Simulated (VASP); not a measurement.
# NiTe2 under strain, part 2 of 2

Aim: follow the pressure of NiTe2 through compression, expansion and shear. All runs use r2SCAN. Left out of this account: 1 further run (fields: a reference on another mesh). The start is a cell from a database of measured crystal structures.

VASP 6.6.1; r2SCAN, spin-polarised from a ferromagnetic start (one magnetic atom a cell); plane waves and PAW (Ni, Te).

Still holding for the runs below: The k-mesh is coarse for a metal. Spin-orbit coupling is off here; with elements this heavy it splits and shifts levels by tenths of an eV or more.

So far, pressure (GPa): step 2 (bands, cell as listed) -0.834; step 3 (cell volume +4.0 %) -3.64; step 4 (cell volume +8.0 %) -5.83; step 5 (bands, sheared, principal strains -1.7, -0.3, +2.1 %) -0.831.

The database entry behind the starting cell is an old determination (1938), so it need not match the best structure at ambient conditions.

### Step 6. Bands, volume times 0.96

The cell is compressed evenly, with fractional positions held.

The input, INCAR:

```
SYSTEM = NiTe2
PREC = Accurate
ENCUT = 400
EDIFF = 1E-06
NELM = 100
ISMEAR = -1
SIGMA = 0.05
LREAL = .FALSE.
ALGO = Normal
METAGGA = R2SCAN
LASPH = .TRUE.
NBANDS = 26
ISPIN = 2
MAGMOM = 1 0 0
LMAXMIX = 4
LORBIT = 11
LWAVE = .FALSE.
LCHARG = .FALSE.
KPAR = 4
```

The input, POSCAR:

```
NiTe2
1.0
    3.8167098062      0.0000000000      0.0000000000
   -1.9083549031      3.3053676510      0.0000000000
    0.0000000000      0.0000000000      5.2362614762
Ni Te
1 2
Direct
    0.0000000000      0.0000000000      0.0000000000
    0.3333333333      0.6666666667      0.2500000000
    0.6666666667      0.3333333333      0.7500000000
```

The input, KPOINTS:

```
Automatic mesh
0
Gamma
9 9 6
0 0 0
```

The input, KPOINTS_OPT:

```
Line mode
16
Line-mode
Reciprocal
  0.00000000   0.00000000   0.00000000 GAMMA
  0.50000000   0.00000000   0.00000000 M

  0.50000000   0.00000000   0.00000000 M
  0.33333333   0.33333333   0.00000000 K

  0.33333333   0.33333333   0.00000000 K
  0.00000000   0.00000000   0.00000000 GAMMA

  0.00000000   0.00000000   0.00000000 GAMMA
  0.00000000   0.00000000   0.50000000 A

  0.00000000   0.00000000   0.50000000 A
  0.50000000   0.00000000   0.50000000 L

  0.50000000   0.00000000   0.50000000 L
  0.33333333   0.33333333   0.50000000 H

  0.33333333   0.33333333   0.50000000 H
  0.00000000   0.00000000   0.50000000 A

  0.50000000   0.00000000   0.50000000 L
  0.50000000   0.00000000   0.00000000 M

  0.33333333   0.33333333   0.00000000 K
  0.33333333   0.33333333   0.50000000 H
```

The projector-augmented-wave data sets are Ni and Te (PBE family, release 64).

Command:

```bash
> mpirun -np 4 vasp_std
```

The job ended after 7.4 min (4 MPI ranks of AMD EPYC 7R43, shared host; peak memory 1.2 GiB; 30 min of CPU time).

This step gave:

- SCF cycles: 17
- irreducible k-points: 62
- symmetry operations: 12
- free energy (TOTEN): -63.4458 eV
- energy at zero smearing: -63.4390 eV
- Fermi energy: 8.537 eV
- pressure: 2.691 GPa
- moment of the cell, from the last line of the log: 0 μB

Both spin channels agree. The electronic bands at the labelled points (eV, zero at the Fermi level; # counts the bands kept):

```
          point     #6     #7     #8     #9    #10    #11   #12   #13
              Γ  -2.05   0.22   0.22   0.91   0.91   2.51  4.02  6.24
0.47 of the way  -2.39  -1.88  -1.38  -0.48   1.61   1.91  4.36  7.12
              M  -3.25  -2.39  -2.33  -2.01  -0.09   2.10  3.48  6.26
0.53 of the way  -2.76  -2.38  -2.23  -1.50  -0.29   0.61  3.85  5.30
              K  -2.47  -2.36  -1.76  -1.76  -0.44  -0.44  3.27  7.89
0.53 of the way  -2.40  -2.05  -1.93   0.34   0.69   1.59  4.96  5.91
              Γ  -2.05   0.22   0.22   0.91   0.91   2.51  4.02  6.24
0.47 of the way  -2.04  -0.12  -0.12   1.23   1.32   1.32  4.35  6.16
              A  -1.92  -0.83  -0.39  -0.39   1.71   1.71  5.06  5.61
0.47 of the way  -2.27  -1.20  -0.94  -0.75   0.59   0.75  4.37  5.71
              L  -2.36  -2.33  -2.30  -0.49   0.36   1.21  4.73  5.28
0.47 of the way  -2.45  -2.38  -2.09  -1.74   1.47   1.91  5.57  6.42
              H  -2.74  -2.42  -2.12  -2.12   2.22   2.22  7.25  7.25
0.53 of the way  -2.29  -1.54  -1.24  -1.05   0.37   1.27  5.48  6.21
              A  -1.92  -0.83  -0.39  -0.39   1.71   1.71  5.06  5.61
      jump to L  -2.36  -2.33  -2.30  -0.49   0.36   1.21  4.73  5.28
0.47 of the way  -2.54  -2.39  -2.32  -1.40   0.99   1.08  3.72  4.69
              M  -3.25  -2.39  -2.33  -2.01  -0.09   2.10  3.48  6.26
      jump to K  -2.47  -2.36  -1.76  -1.76  -0.44  -0.44  3.27  7.89
0.47 of the way  -3.01  -2.42  -1.97  -1.97   0.65   0.65  4.65  8.12
              H  -2.74  -2.42  -2.12  -2.12   2.22   2.22  7.25  7.25
```

Of the projections kept (Ni, Te), the largest for each band there; the rest of the weight can lie on other orbitals:

```
point       #6       #7       #8       #9      #10      #11      #12      #13
    Γ  Ni 0.96  Te 0.84  Te 0.84  Te 0.51  Te 0.51  Te 0.99  Te 0.78  Ni 0.57
    M  Te 0.82  Ni 1.00  Ni 0.99  Ni 0.85  Ni 0.70  Te 0.63  Ni 0.60  Te 0.61
    K  Ni 0.99  Te 0.77  Ni 0.81  Ni 0.81  Ni 0.75  Ni 0.75  Ni 0.60  Te 0.74
    Γ  Ni 0.96  Te 0.84  Te 0.84  Te 0.51  Te 0.51  Te 0.99  Te 0.78  Ni 0.57
    A  Te 0.95  Ni 0.57  Te 0.89  Te 0.89  Te 0.54  Te 0.54  Te 0.62  Ni 0.52
    L  Ni 0.97  Te 0.78  Ni 0.98  Te 0.86  Ni 0.54  Ni 0.54  Te 0.53  Te 0.94
```

 The pressure is 2.69 GPa.

Between step 2 and this run (cell volume -4.0 %) the value for the pressure moves from -0.834 GPa to 2.69 GPa.

### Step 7. Bands, volume times 0.92

The cell is scaled evenly once more. A prediction first. A parabola through the 4 pressures of evenly scaled cells so far, P = -0.83 -78.8 t +181 t² GPa with t = ln(V/V₁) and V₁ the volume at scale 1, gives 7.00 GPa at t = -0.0834.

INCAR is that of step 6.

The input, POSCAR:

```
NiTe2
1.0
    3.7629461686      0.0000000000      0.0000000000
   -1.8814730843      3.2588069751      0.0000000000
    0.0000000000      0.0000000000      5.1625014896
Ni Te
1 2
Direct
    0.0000000000      0.0000000000      0.0000000000
    0.3333333333      0.6666666667      0.2500000000
    0.6666666667      0.3333333333      0.7500000000
```

KPOINTS is that of step 6.

KPOINTS_OPT is that of step 6.

Command:

```bash
> mpirun -np 4 vasp_std
```

The job ended after 11 min (4 MPI ranks; peak memory 1.2 GiB).

This step gave:

```yaml
scf_cycles: 16
free_energy_toten: -63.3596 eV
energy_at_zero_smearing: -63.3531 eV
fermi_energy: 9.187 eV
pressure: 7.200 GPa
```

Both spin channels agree. The electronic bands at the labelled points (eV, zero at the Fermi level; # counts the bands kept):

```
          point     #6     #7     #8     #9    #10    #11   #12   #13
              Γ  -2.19   0.26   0.26   0.95   0.95   2.69  3.99  6.50
0.53 of the way  -2.63  -2.08  -1.70  -0.82   1.37   2.11  4.10  7.02
              M  -3.42  -2.55  -2.49  -2.11  -0.14   2.23  3.44  6.34
0.53 of the way  -2.92  -2.55  -2.38  -1.57  -0.33   0.64  3.84  5.27
              K  -2.64  -2.50  -1.87  -1.87  -0.47  -0.47  3.21  8.02
0.53 of the way  -2.56  -2.18  -2.05   0.38   0.74   1.66  4.99  5.88
              Γ  -2.19   0.26   0.26   0.95   0.95   2.69  3.99  6.50
0.47 of the way  -2.16  -0.10  -0.10   1.40   1.40   1.40  4.32  6.17
              A  -1.96  -0.76  -0.38  -0.38   1.82   1.82  5.06  5.58
0.47 of the way  -2.40  -1.28  -0.99  -0.77   0.65   0.76  4.38  5.66
              L  -2.53  -2.46  -2.46  -0.50   0.34   1.30  4.84  5.23
0.53 of the way  -2.65  -2.54  -2.22  -2.00   1.70   2.15  5.97  6.71
              H  -2.90  -2.58  -2.26  -2.26   2.35   2.35  7.34  7.34
0.53 of the way  -2.43  -1.62  -1.32  -1.13   0.41   1.34  5.61  6.24
              A  -1.96  -0.76  -0.38  -0.38   1.82   1.82  5.06  5.58
      jump to L  -2.53  -2.46  -2.46  -0.50   0.34   1.30  4.84  5.23
0.53 of the way  -2.80  -2.55  -2.48  -1.60   0.83   1.31  3.67  4.70
              M  -3.42  -2.55  -2.49  -2.11  -0.14   2.23  3.44  6.34
      jump to K  -2.64  -2.50  -1.87  -1.87  -0.47  -0.47  3.21  8.02
0.53 of the way  -3.13  -2.59  -2.13  -2.13   0.96   0.96  5.03  8.32
              H  -2.90  -2.58  -2.26  -2.26   2.35   2.35  7.34  7.34
```

Of the projections kept (Ni, Te), the largest for each band there; the rest of the weight can lie on other orbitals:

```
point       #6       #7       #8       #9      #10      #11      #12      #13
    Γ  Ni 0.96  Te 0.83  Te 0.83  Te 0.52  Te 0.52  Te 0.99  Te 0.79  Ni 0.58
    M  Te 0.81  Ni 1.00  Ni 0.99  Ni 0.83  Ni 0.70  Te 0.63  Ni 0.60  Te 0.60
    K  Ni 0.99  Te 0.76  Ni 0.80  Ni 0.80  Ni 0.74  Ni 0.74  Ni 0.59  Te 0.74
    Γ  Ni 0.96  Te 0.83  Te 0.83  Te 0.52  Te 0.52  Te 0.99  Te 0.79  Ni 0.58
    A  Te 0.94  Ni 0.54  Te 0.88  Te 0.88  Te 0.55  Te 0.55  Te 0.64  Ni 0.51
    L  Ni 0.96  Ni 0.98  Te 0.77  Te 0.86  Ni 0.54  Ni 0.54  Te 0.53  Te 0.95
```

Force by atom:

```
atom  x (eV/Å)  y (eV/Å)  z (eV/Å)   size
 Ni1     0.000     0.000     0.000  0.000
 Te2     0.000     0.000     0.290  0.290
 Te3     0.000     0.000    -0.290  0.290
```

 The pressure is 7.20 GPa. The parabola predicted 7.00 GPa, -0.20 GPa off.

### Step 8. Bands, atoms displaced by up to 0.07 Å

The atoms are moved off their sites at random, as a crude picture of disorder.

INCAR is that of step 7.

The input, POSCAR:

```
NiTe2
1.0
    3.8690000000      0.0000000000      0.0000000000
   -1.9345000000      3.3506522872      0.0000000000
    0.0000000000      0.0000000000      5.3080000000
Ni Te
1 2
Direct
   -0.0120260000     -0.0088920000      0.0045060000
    0.3516450000      0.6814020000      0.2546060000
    0.6543970000      0.3207950000      0.7600280000
```

KPOINTS is that of step 7.

KPOINTS_OPT is that of step 7.

Command:

```bash
> mpirun -np 4 vasp_std
```

Wall time 28 min (4 MPI ranks); peak memory 3 GiB; 1.5 h of CPU time.

Numbers from this step:

```yaml
scf_cycles: 20
irreducible_k_points: 244
symmetry_operations: 1
free_energy_toten: -63.4484 eV
energy_at_zero_smearing: -63.4413 eV
fermi_energy: 7.950 eV
pressure: -0.1947 GPa
```

Both spin channels agree. Electronic bands along the path, in eV, zero at the Fermi level; # counts the bands kept:

```
          point     #6     #7     #8     #9    #10    #11   #12   #13
              Γ  -1.94  -0.06   0.39   0.74   1.02   2.32  4.03  5.95
0.47 of the way  -2.27  -1.82  -1.27  -0.41   1.67   1.75  4.33  6.87
              M  -3.07  -2.32  -2.26  -1.90   0.16   1.92  3.49  5.96
0.47 of the way  -2.67  -2.31  -2.20  -1.47  -0.03   0.78  3.91  5.05
              K  -2.35  -2.25  -1.78  -1.60  -0.41  -0.38  3.38  7.75
0.47 of the way  -2.31  -2.11  -1.92   0.05   0.44   1.28  4.72  6.03
              Γ  -1.94  -0.06   0.39   0.74   1.02   2.32  4.03  5.95
0.47 of the way  -1.93  -0.25  -0.03   1.04   1.21   1.35  4.34  5.99
              A  -1.82  -0.90  -0.43  -0.32   1.54   1.64  5.00  5.57
0.47 of the way  -2.16  -1.24  -0.87  -0.75   0.48   0.68  4.42  5.79
              L  -2.28  -2.26  -2.20  -0.64   0.35   1.05  4.77  5.40
0.47 of the way  -2.38  -2.29  -2.00  -1.69   1.31   1.75  5.54  6.50
              H  -2.56  -2.30  -2.03  -2.01   2.02   2.14  7.13  7.19
0.47 of the way  -2.23  -1.63  -1.52  -1.28   0.67   1.29  5.50  6.32
              A  -1.82  -0.90  -0.43  -0.32   1.54   1.64  5.00  5.57
      jump to L  -2.28  -2.26  -2.20  -0.64   0.35   1.05  4.77  5.40
0.53 of the way  -2.48  -2.31  -2.25  -1.55   0.96   1.18  3.62  4.75
              M  -3.07  -2.32  -2.26  -1.90   0.16   1.92  3.49  5.96
      jump to K  -2.35  -2.25  -1.78  -1.60  -0.41  -0.38  3.38  7.75
0.53 of the way  -2.73  -2.30  -1.95  -1.87   0.77   0.97  5.02  8.02
              H  -2.56  -2.30  -2.03  -2.01   2.02   2.14  7.13  7.19
```

Of the projections kept (Ni, Te), the largest for each band there; the rest of the weight can lie on other orbitals:

```
point       #6       #7       #8       #9      #10      #11      #12      #13
    Γ  Ni 0.96  Te 0.83  Te 0.86  Ni 0.51  Te 0.51  Te 0.98  Te 0.75  Ni 0.57
    M  Ni 0.53  Ni 1.00  Ni 0.99  Ni 0.87  Ni 0.64  Te 0.63  Ni 0.60  Te 0.63
    K  Ni 0.96  Te 0.71  Ni 0.84  Ni 0.79  Ni 0.75  Ni 0.74  Ni 0.60  Te 0.73
    Γ  Ni 0.96  Te 0.83  Te 0.86  Ni 0.51  Te 0.51  Te 0.98  Te 0.75  Ni 0.57
    A  Te 0.95  Ni 0.60  Te 0.86  Te 0.91  Te 0.53  Te 0.54  Te 0.60  Ni 0.54
    L  Ni 0.93  Ni 0.82  Ni 0.89  Te 0.87  Ni 0.54  Ni 0.56  Te 0.53  Te 0.92
```

Force by atom:

```
atom  x (eV/Å)  y (eV/Å)  z (eV/Å)   size
 Ni1     0.361     0.261     0.062  0.450
 Te2    -0.299    -0.263    -0.146  0.424
 Te3    -0.062     0.001     0.084  0.104
```

 The pressure is -0.19 GPa, and the symmetry operations fall from 12 to 1.

### Step 9. The runs together

| cell | mesh | pressure (GPa) | gap (eV) | largest moment (μB) |
| --- | --- | --- | --- | --- |
| cell as listed | 9×9×6 | -0.83 | none | 0.00 |
| volume times 1.04 | 9×9×6 | -3.64 | none | 0.00 |
| volume times 1.08 | 9×9×6 | -5.83 | none | 0.13 |
| sheared, principal strains -1.7, -0.3, +2.1 % | 9×9×6 | -0.83 | none | 0.00 |
| volume times 0.96 | 9×9×6 | 2.69 | none | 0.00 |
| volume times 0.92 | 9×9×6 | 7.20 | none | 0.00 |
| atoms displaced by up to 0.07 Å | 9×9×6 | -0.19 | none | 0.00 |

### Step 10. Outcome

| Item | Value |
| --- | --- |
| pressure, cell as listed | -0.834 GPa |
| pressure, volume times 1.04 | -3.64 GPa |
| pressure, volume times 1.08 | -5.83 GPa |
| pressure, sheared, principal strains -1.7, -0.3, +2.1 % | -0.831 GPa |
| pressure, volume times 0.96 | 2.69 GPa |
| pressure, volume times 0.92 | 7.20 GPa |
| pressure, atoms displaced by up to 0.07 Å | -0.195 GPa |
| bulk modulus at the listed volume, shape and positions held | 79.7 GPa |

What this shows: The slope of pressure against ln V at the listed volume gives a bulk modulus of 79.7 GPa at fixed shape and positions, an upper bound since the atoms bear forces. The largest moment goes from 0.00 μB at the smallest volume to 0.13 μB at the largest. The atoms were not relaxed in the changed cells. Spin-orbit coupling is left out, and with elements this heavy it would split and shift bands near the Fermi level. The k-sampling is coarse for a metal, so the Fermi level, moments, pressures and the shape of the cell carry errors. Only the typed magnetic starts were tried, so the magnetic ground state may differ and with it the other results.

[Lines on the potential files, build, host, timing and source positions are cut from VASP's logs without a mark.]

[Logs are printed without paths, hosts, clocks, repeated set-up lines and the standing remarks that a program may print on its own settings, such as how far it seeks lower states.]

[Hosts, paths, dates, database ids (printed as entryN), source tags and the programs' standing remarks are cut or masked in the printed files.]

[A measured line is paired with the nearest computed mode of its activity, which favours agreement.]

[In band tables of VASP the shares of atoms and orbitals are scaled to a sum of 1 inside the atoms' spheres.]
